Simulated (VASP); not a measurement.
# Lu3Al (Pm-3m) in VASP: notebook

The runs below take Lu3Al through single point, with PBEsol.

Program: VASP 6.6.1. These are calculated values, not measurements. Logs are shortened: lines on timing, memory, paths and dates and some standing lists are left out, and cuts for length are marked.

### 1 The cell of the first run

Symmetry: Pm-3m, No. 221, cubic system. The conventional cell has a = 4.627 Å, b = 4.627 Å, c = 4.627 Å, α = 90.00°, β = 90.00°, γ = 90.00°. Lu (site symmetry 4/mmm) has 8 Lu at 3.27 Å and 4 Al at 3.27 Å within 4.3 Å. Within 4.3 Å of Al (site symmetry m-3m) lie 12 Lu at 3.27 Å.

### 2 Single point, PBEsol

Contents of INCAR:

```
ALGO = Normal
EDIFF = 1E-6
ENCUT = 600
GGA = PS
GGA_COMPAT = F
ISIF = 2
ISMEAR = -1
LASPH = T
LCHARG = F
LREAL = F
LWAVE = F
NBANDS = 47
NELM = 120
PREC = Accurate
SIGMA = 0.1
```

Contents of KPOINTS:

```
k-points
0
Gamma
  4 4 4
```

Contents of POSCAR:

```
Lu3Al
1.0
    4.6265500000      0.0000000000      0.0000000000
    0.0000000000      4.6265500000      0.0000000000
    0.0000000000      0.0000000000      4.6265500000
Lu Al
3 1
Direct
    0.0000000000      0.5000000000      0.5000000000
    0.5000000000      0.0000000000      0.5000000000
    0.5000000000      0.5000000000      0.0000000000
    0.0000000000      0.0000000000      0.0000000000
```

Potentials or basis: VASP PAW PBE potentials, release 64 (Lu, Al).

Command:

```
$ cat potpaw_PBE.64/Lu/POTCAR potpaw_PBE.64/Al/POTCAR > POTCAR
$ mpirun -np 1 vasp_std > vasp.out
```

OUTCAR:

```text
EDIFF = 1E-6
   ENCUT = 600
   GGA = PS
   ISIF = 2
   ISMEAR = -1
   LASPH = T
   LREAL = F
   NELM = 120
   PREC = Accurate

 ion  position               nearest neighbor table
   1  0.000  0.500  0.500-   2 3.27   3 3.27   4 3.27   3 3.27   4 3.27   2 3.27   4 3.27   4 3.27
                             2 3.27   3 3.27   3 3.27   2 3.27
   2  0.500  0.000  0.500-   1 3.27   3 3.27   4 3.27   3 3.27   4 3.27   1 3.27   3 3.27   3 3.27
                             1 3.27   4 3.27   4 3.27   1 3.27
   3  0.500  0.500  0.000-   1 3.27   2 3.27   4 3.27   1 3.27   2 3.27   2 3.27   4 3.27   2 3.27
                             1 3.27   4 3.27   1 3.27   4 3.27
   4  0.000  0.000  0.000-   1 3.27   2 3.27   3 3.27   1 3.27   2 3.27   1 3.27   3 3.27   1 3.27
                             2 3.27   3 3.27   2 3.27   3 3.27

  LATTYP: Found a simple cubic cell.
 ALAT       =     4.6265500000

  Lattice vectors:

 A1 = (   4.6265500000,   0.0000000000,   0.0000000000)
 A2 = (   0.0000000000,   4.6265500000,   0.0000000000)
 A3 = (   0.0000000000,   0.0000000000,   4.6265500000)

Analysis of symmetry for initial positions (statically):
=====================================================================
 Subroutine PRICEL returns:
 Original cell was already a primitive cell.

 Routine SETGRP: Setting up the symmetry group for a
 simple cubic supercell.

 Subroutine GETGRP returns: Found 48 space group operations
 (whereof 48 operations were pure point group operations)
 out of a pool of 48 trial point group operations.

The static configuration has the point symmetry O_h .

Analysis of symmetry for dynamics (positions and initial velocities):
=====================================================================
 Subroutine PRICEL returns:
 Original cell was already a primitive cell.

 Routine SETGRP: Setting up the symmetry group for a
 simple cubic supercell.

 Subroutine GETGRP returns: Found 48 space group operations
 (whereof 48 operations were pure point group operations)
 out of a pool of 48 trial point group operations.

The dynamic configuration has the point symmetry O_h .

 Subroutine INISYM returns: Found 48 space group operations
 (whereof 48 operations are pure point group operations),
 and found     1 'primitive' translations

----------------------------------------------------------------------------------------

                                     Primitive cell

  volume of cell :      99.0311

  direct lattice vectors                    reciprocal lattice vectors
     4.626550000  0.000000000  0.000000000     0.216143779  0.000000000  0.000000000
     0.000000000  4.626550000  0.000000000     0.000000000  0.216143779  0.000000000
     0.000000000  0.000000000  4.626550000     0.000000000  0.000000000  0.216143779

  length of vectors
     4.626550000  4.626550000  4.626550000     0.216143779  0.216143779  0.216143779

  position of ions in fractional coordinates (direct lattice)
     0.000000000  0.500000000  0.500000000
     0.500000000  0.000000000  0.500000000
     0.500000000  0.500000000  0.000000000
     0.000000000  0.000000000  0.000000000

  ion indices of the primitive-cell ions
   primitive index   ion index
                 1           1
                 2           2
                 3           3
                 4           4

----------------------------------------------------------------------------------------

 KPOINTS: k-points

Automatic generation of k-mesh.
 Grid dimensions read from file:
 generate k-points for:    4    4    4

 Generating k-lattice:

  Cartesian coordinates                     Fractional coordinates (reciprocal lattice)
     0.054035945  0.000000000  0.000000000     0.250000000  0.000000000  0.000000000
     0.000000000  0.054035945  0.000000000     0.000000000  0.250000000  0.000000000
     0.000000000  0.000000000  0.054035945     0.000000000  0.000000000  0.250000000

  Length of vectors
     0.054035945  0.054035945  0.054035945

  Shift w.r.t. Gamma in fractional coordinates (k-lattice)
     0.000000000  0.000000000  0.000000000

 Subroutine IBZKPT returns following result:
 ===========================================

 Found     10 irreducible k-points:

 Following reciprocal coordinates:
            Coordinates               Weight
  0.000000  0.000000  0.000000      1.000000
  0.250000  0.000000  0.000000      6.000000
  0.500000  0.000000  0.000000      3.000000
  0.250000  0.250000  0.000000     12.000000
  0.500000  0.250000  0.000000     12.000000
  0.500000  0.500000  0.000000      3.000000
  0.250000  0.250000  0.250000      8.000000
  0.500000  0.250000  0.250000     12.000000
  0.500000  0.500000  0.250000      6.000000
  0.500000  0.500000  0.500000      1.000000
   k-points           NKPTS =     10   k-points in BZ     NKDIM =     10   number of bands    NBANDS=     47
   number of dos      NEDOS =    301   number of ions     NIONS =      4
   total plane-waves  NPLWV =  64000
   dimension x,y,z NGX =    40 NGY =   40 NGZ =   40
   dimension x,y,z NGXF=    80 NGYF=   80 NGZF=   80
   ions per type =               3   1
   NGX,Y,Z   is equivalent  to a cutoff of  14.37, 14.37, 14.37 a.u.
   NGXF,Y,Z  is equivalent  to a cutoff of  28.75, 28.75, 28.75 a.u.
 SYSTEM =  unknown system
   PREC   = accura    normal or accurate (medium, high low for compatibility)
   ISTART =      0    job   : 0-new  1-cont  2-samecut
   ICHARG =      2    charge: 1-file 2-atom 10-const
   ISPIN  =      1    spin polarized calculation?
   LNONCOLLINEAR =      F non collinear calculations
   LSORBIT =      F    spin-orbit coupling
   LASPH  =      T    aspherical Exc in radial PAW
   ENCUT  =  600.0 eV  44.10 Ry    6.64 a.u.   9.24  9.24  9.24*2*pi/ulx,y,z
   NELM   =    120;   NELMIN=  2; NELMDL= -5     # of ELM steps
   EDIFF  = 0.1E-05   stopping-criterion for ELM
   LREAL  =      F    real-space projection
   EDIFFG = 0.1E-04   stopping-criterion for IOM
   NSW    =      0    number of steps for IOM
   IBRION =     -1    ionic relax: 0-MD 1-quasi-New 2-CG
   NFREE  =      0    steps in history (QN), initial steepest desc. (CG)
   ISIF   =      2    stress and relaxation
   ISYM   =      2    0-nonsym 1-usesym 2-fastsym
   POTIM  = 0.5000    time-step for ionic-motion
   TEBEG  =    0.0;   TEEND  =   0.0 temperature during run
   PSTRESS=    0.0 pullay stress
   NELECT =      78.0000    total number of electrons
   NUPDOWN=      -1.0000    fix difference up-down
   EMIN   =  10.00;   EMAX   =-10.00  energy-range for DOS
   EFERMI =   0.00;   METHOD = LEGACY
   ISMEAR =    -1;   SIGMA  =   0.10  broadening in eV -4-tet -1-fermi 0-gaus
   EFERMI_NEDOS =   21; number of points for ismear=-14 and -15
   IALGO  =     38    algorithm
   IMIX   =      4    mixing-type and parameters
     AMIX     =   0.40;   BMIX     =  1.00
     AMIX_MAG =   1.60;   BMIX_MAG =  1.00
  volume/ion in A,a.u.               =      24.76       167.07
  Fermi-wavevector in a.u.,A,eV,Ry     =   1.511875  2.857029 31.099718  2.285765
  Thomas-Fermi vector in A             =   2.621874
   LORBIT       =      0    0 simple, 1 ext, 2 COOP (PROOUT), +10 PAW based schemes
   GGA     = PS    functional components
   LHFCALC =     F    Hartree Fock is set to
   AEXX    =    0.0000 exact exchange contribution
   IVDW    =     0    specifies the selected vdW correction
   LEPSILON=     F    determine dielectric tensor
   LRPA    =     F    only Hartree local field effects (RPA)
 non-spin polarized calculation
  energy-cutoff  :      600.00
  volume of cell :       99.03
 maximum number of plane-waves:      3362
 NGX is ok and might be reduce to    40
   NGX = 19   NGY = 19   NGZ = 19

 number of electron      78.0000028 magnetization

 Free energy of the ion-electron system (eV)
  ---------------------------------------------------
  ext. energy  EPLUGINS =         0.00000000
  ---------------------------------------------------
  free energy    TOTEN  =       -19.83430256 eV

  energy without entropy =      -19.73846802  energy(sigma->0) =      -19.78638529

 E-fermi :   3.1676     XC(G=0): -10.9274

 val. band max:        3.1104032322   @ k =   0.2500   0.2500   0.2500
 cond. band min:       3.3208227942   @ k =   0.5000   0.0000   0.0000
 fundamental gap:      0.2104195620
 Fermi energy:         3.1676052726

 k-point     1 :       0.0000    0.0000    0.0000
  band No.  band energies     occupation
      1     -52.9927      2.00000
      2     -52.9313      2.00000
      3     -52.9313      2.00000
      4     -23.9338      2.00000
      5     -23.9338      2.00000
      6     -23.9338      2.00000
[... 39 lines left out ...]
     46       6.7214      0.00000
     47       7.7068      0.00000

 k-point     2 :       0.2500    0.0000    0.0000
  band No.  band energies     occupation
      1     -52.9849      2.00000
      2     -52.9391      2.00000
      3     -52.9312      2.00000
      4     -23.8903      2.00000
      5     -23.8903      2.00000
      6     -23.8622      2.00000
[... 39 lines left out ...]
     46       7.0966      0.00000
     47       7.0966      0.00000

 k-point     3 :       0.5000    0.0000    0.0000
  band No.  band energies     occupation
      1     -52.9722      2.00000
      2     -52.9517      2.00000
      3     -52.9312      2.00000
      4     -23.8320      2.00000
      5     -23.8320      2.00000
      6     -23.6804      2.00000
[... 39 lines left out ...]
     46       6.5362      0.00000
     47       6.6712      0.00000

 k-point     4 :       0.2500    0.2500    0.0000
  band No.  band energies     occupation
      1     -52.9779      2.00000
      2     -52.9414      2.00000
      3     -52.9357      2.00000
      4     -23.9207      2.00000
      5     -23.8436      2.00000
      6     -23.7561      2.00000
[... 239 lines left out ...]
     46       6.3822      0.00000
     47       7.0826      0.00000

 k-point     9 :       0.5000    0.5000    0.2500
  band No.  band energies     occupation
      1     -52.9515      2.00000
      2     -52.9515      2.00000
      3     -52.9515      2.00000
      4     -24.0584      2.00000
      5     -23.8654      2.00000
      6     -23.7929      2.00000
[... 39 lines left out ...]
     46       6.5450      0.00000
     47       6.5475      0.00000

 k-point    10 :       0.5000    0.5000    0.5000
  band No.  band energies     occupation
      1     -52.9515      2.00000
      2     -52.9515      2.00000
      3     -52.9515      2.00000
      4     -24.1475      2.00000
      5     -23.8643      2.00000
      6     -23.8643      2.00000
[... 39 lines left out ...]
     46       6.2444      0.00000
     47       6.2444      0.00000

------------------------ aborting loop because EDIFF is reached ----------------------------------------

  FORCE on cell =-STRESS in cart. coord.  units (eV):
  Direction    XX          YY          ZZ          XY          YZ          ZX
  --------------------------------------------------------------------------------------
  -------------------------------------------------------------------------------------
  Total       -1.3458256     -1.3458256     -1.3458256     -0.0000000      0.0000000     -0.0000000
  in kB      -21.7734674    -21.7734674    -21.7734674     -0.0000000      0.0000000     -0.0000000
  external PRESSURE =     -21.7734674 kB  Pullay stress =       0.0000000 kB

 VOLUME and BASIS-vectors are now :
 -----------------------------------------------------------------------------
  energy-cutoff  :      600.00
  volume of cell :       99.03
      direct lattice vectors                 reciprocal lattice vectors
     4.626550000  0.000000000  0.000000000     0.216143779  0.000000000  0.000000000
     0.000000000  4.626550000  0.000000000     0.000000000  0.216143779  0.000000000
     0.000000000  0.000000000  4.626550000     0.000000000  0.000000000  0.216143779

 POSITION                                       TOTAL-FORCE (eV/Angst)
 -----------------------------------------------------------------------------------
      0.00000      2.31327      2.31327         0.000000      0.000000      0.000000
      2.31327      0.00000      2.31327         0.000000      0.000000      0.000000
      2.31327      2.31327      0.00000         0.000000      0.000000      0.000000
      0.00000      0.00000      0.00000         0.000000      0.000000      0.000000
 -----------------------------------------------------------------------------------
    total drift:                               -0.000000     -0.000000     -0.000000

  FREE ENERGIE OF THE ION-ELECTRON SYSTEM (eV)
  ---------------------------------------------------
  free  energy   TOTEN  =       -19.8343025619 eV

  energy  without entropy=      -19.7384680209  energy(sigma->0) =      -19.78638529
```

It took 79 s on 1 thread of Intel Xeon 8481C, shared host; peak memory 0.27 GiB.

What came out:

| Property | Result |
| --- | --- |
| Free energy | -19.8343 eV |
| Pressure | -2.2 GPa |
| Band gap on the k mesh | zero (bands 39 and 40 overlap by 1.30 eV) |

Caveat: the PAW data sets were made with another functional, which shifts forces and pressure a little; spin-orbit coupling is left out, which moves the levels of the heavy elements.

### 3 Single point, PBEsol

Contents of INCAR:

```
SYSTEM = Lu3Al
  PREC = Accurate
  ENCUT = 600
  EDIFF = 1E-6
  ISMEAR = -1
  SIGMA = 0.1
  LREAL = .FALSE.
  LASPH = .TRUE.
  NELM = 120
  ALGO = Normal
  ISIF = 2
  LWAVE = .FALSE.
  LCHARG = .FALSE.
  GGA = PS
  NBANDS = 47
  GGA_COMPAT = .FALSE.
```

Contents of KPOINTS:

```
regular mesh
0
G
  3 3 3
  0 0 0
```

POSCAR is that of step 2.

Potentials or basis: VASP PAW PBE potentials, release 64 (Lu, Al).

Command:

```
$ cat potpaw_PBE.64/Lu/POTCAR potpaw_PBE.64/Al/POTCAR > POTCAR
$ mpirun -np 1 vasp_std > vasp.out
```

Wall time 38 s (1 thread of Intel Xeon 8481C, shared host); peak memory 0.24 GiB.

The run converged. Its results:

| Quantity | Value |
| --- | --- |
| Free energy | -19.7441 eV |
| Pressure | -2.0 GPa |
| Band gap on the k mesh | zero (bands 39 and 40 overlap by 0.28 eV) |

Levels at points of the mesh, in eV from the Fermi level:
```
           k point  band 36  band 37  band 38  band 39  band 40  band 41  band 42  band 43
(0.00, 0.00, 0.00)    -1.15    -1.15    -0.28    -0.28    -0.28     0.93     0.93     0.93
```

Caveat: the k points lie up to 0.45 Å⁻¹ apart; the PAW data sets were made with another functional, which shifts forces and pressure a little; spin-orbit coupling is left out, which moves the levels of the heavy elements.

The gap in the log of VASP goes by the Fermi energy; the results here count the filled bands.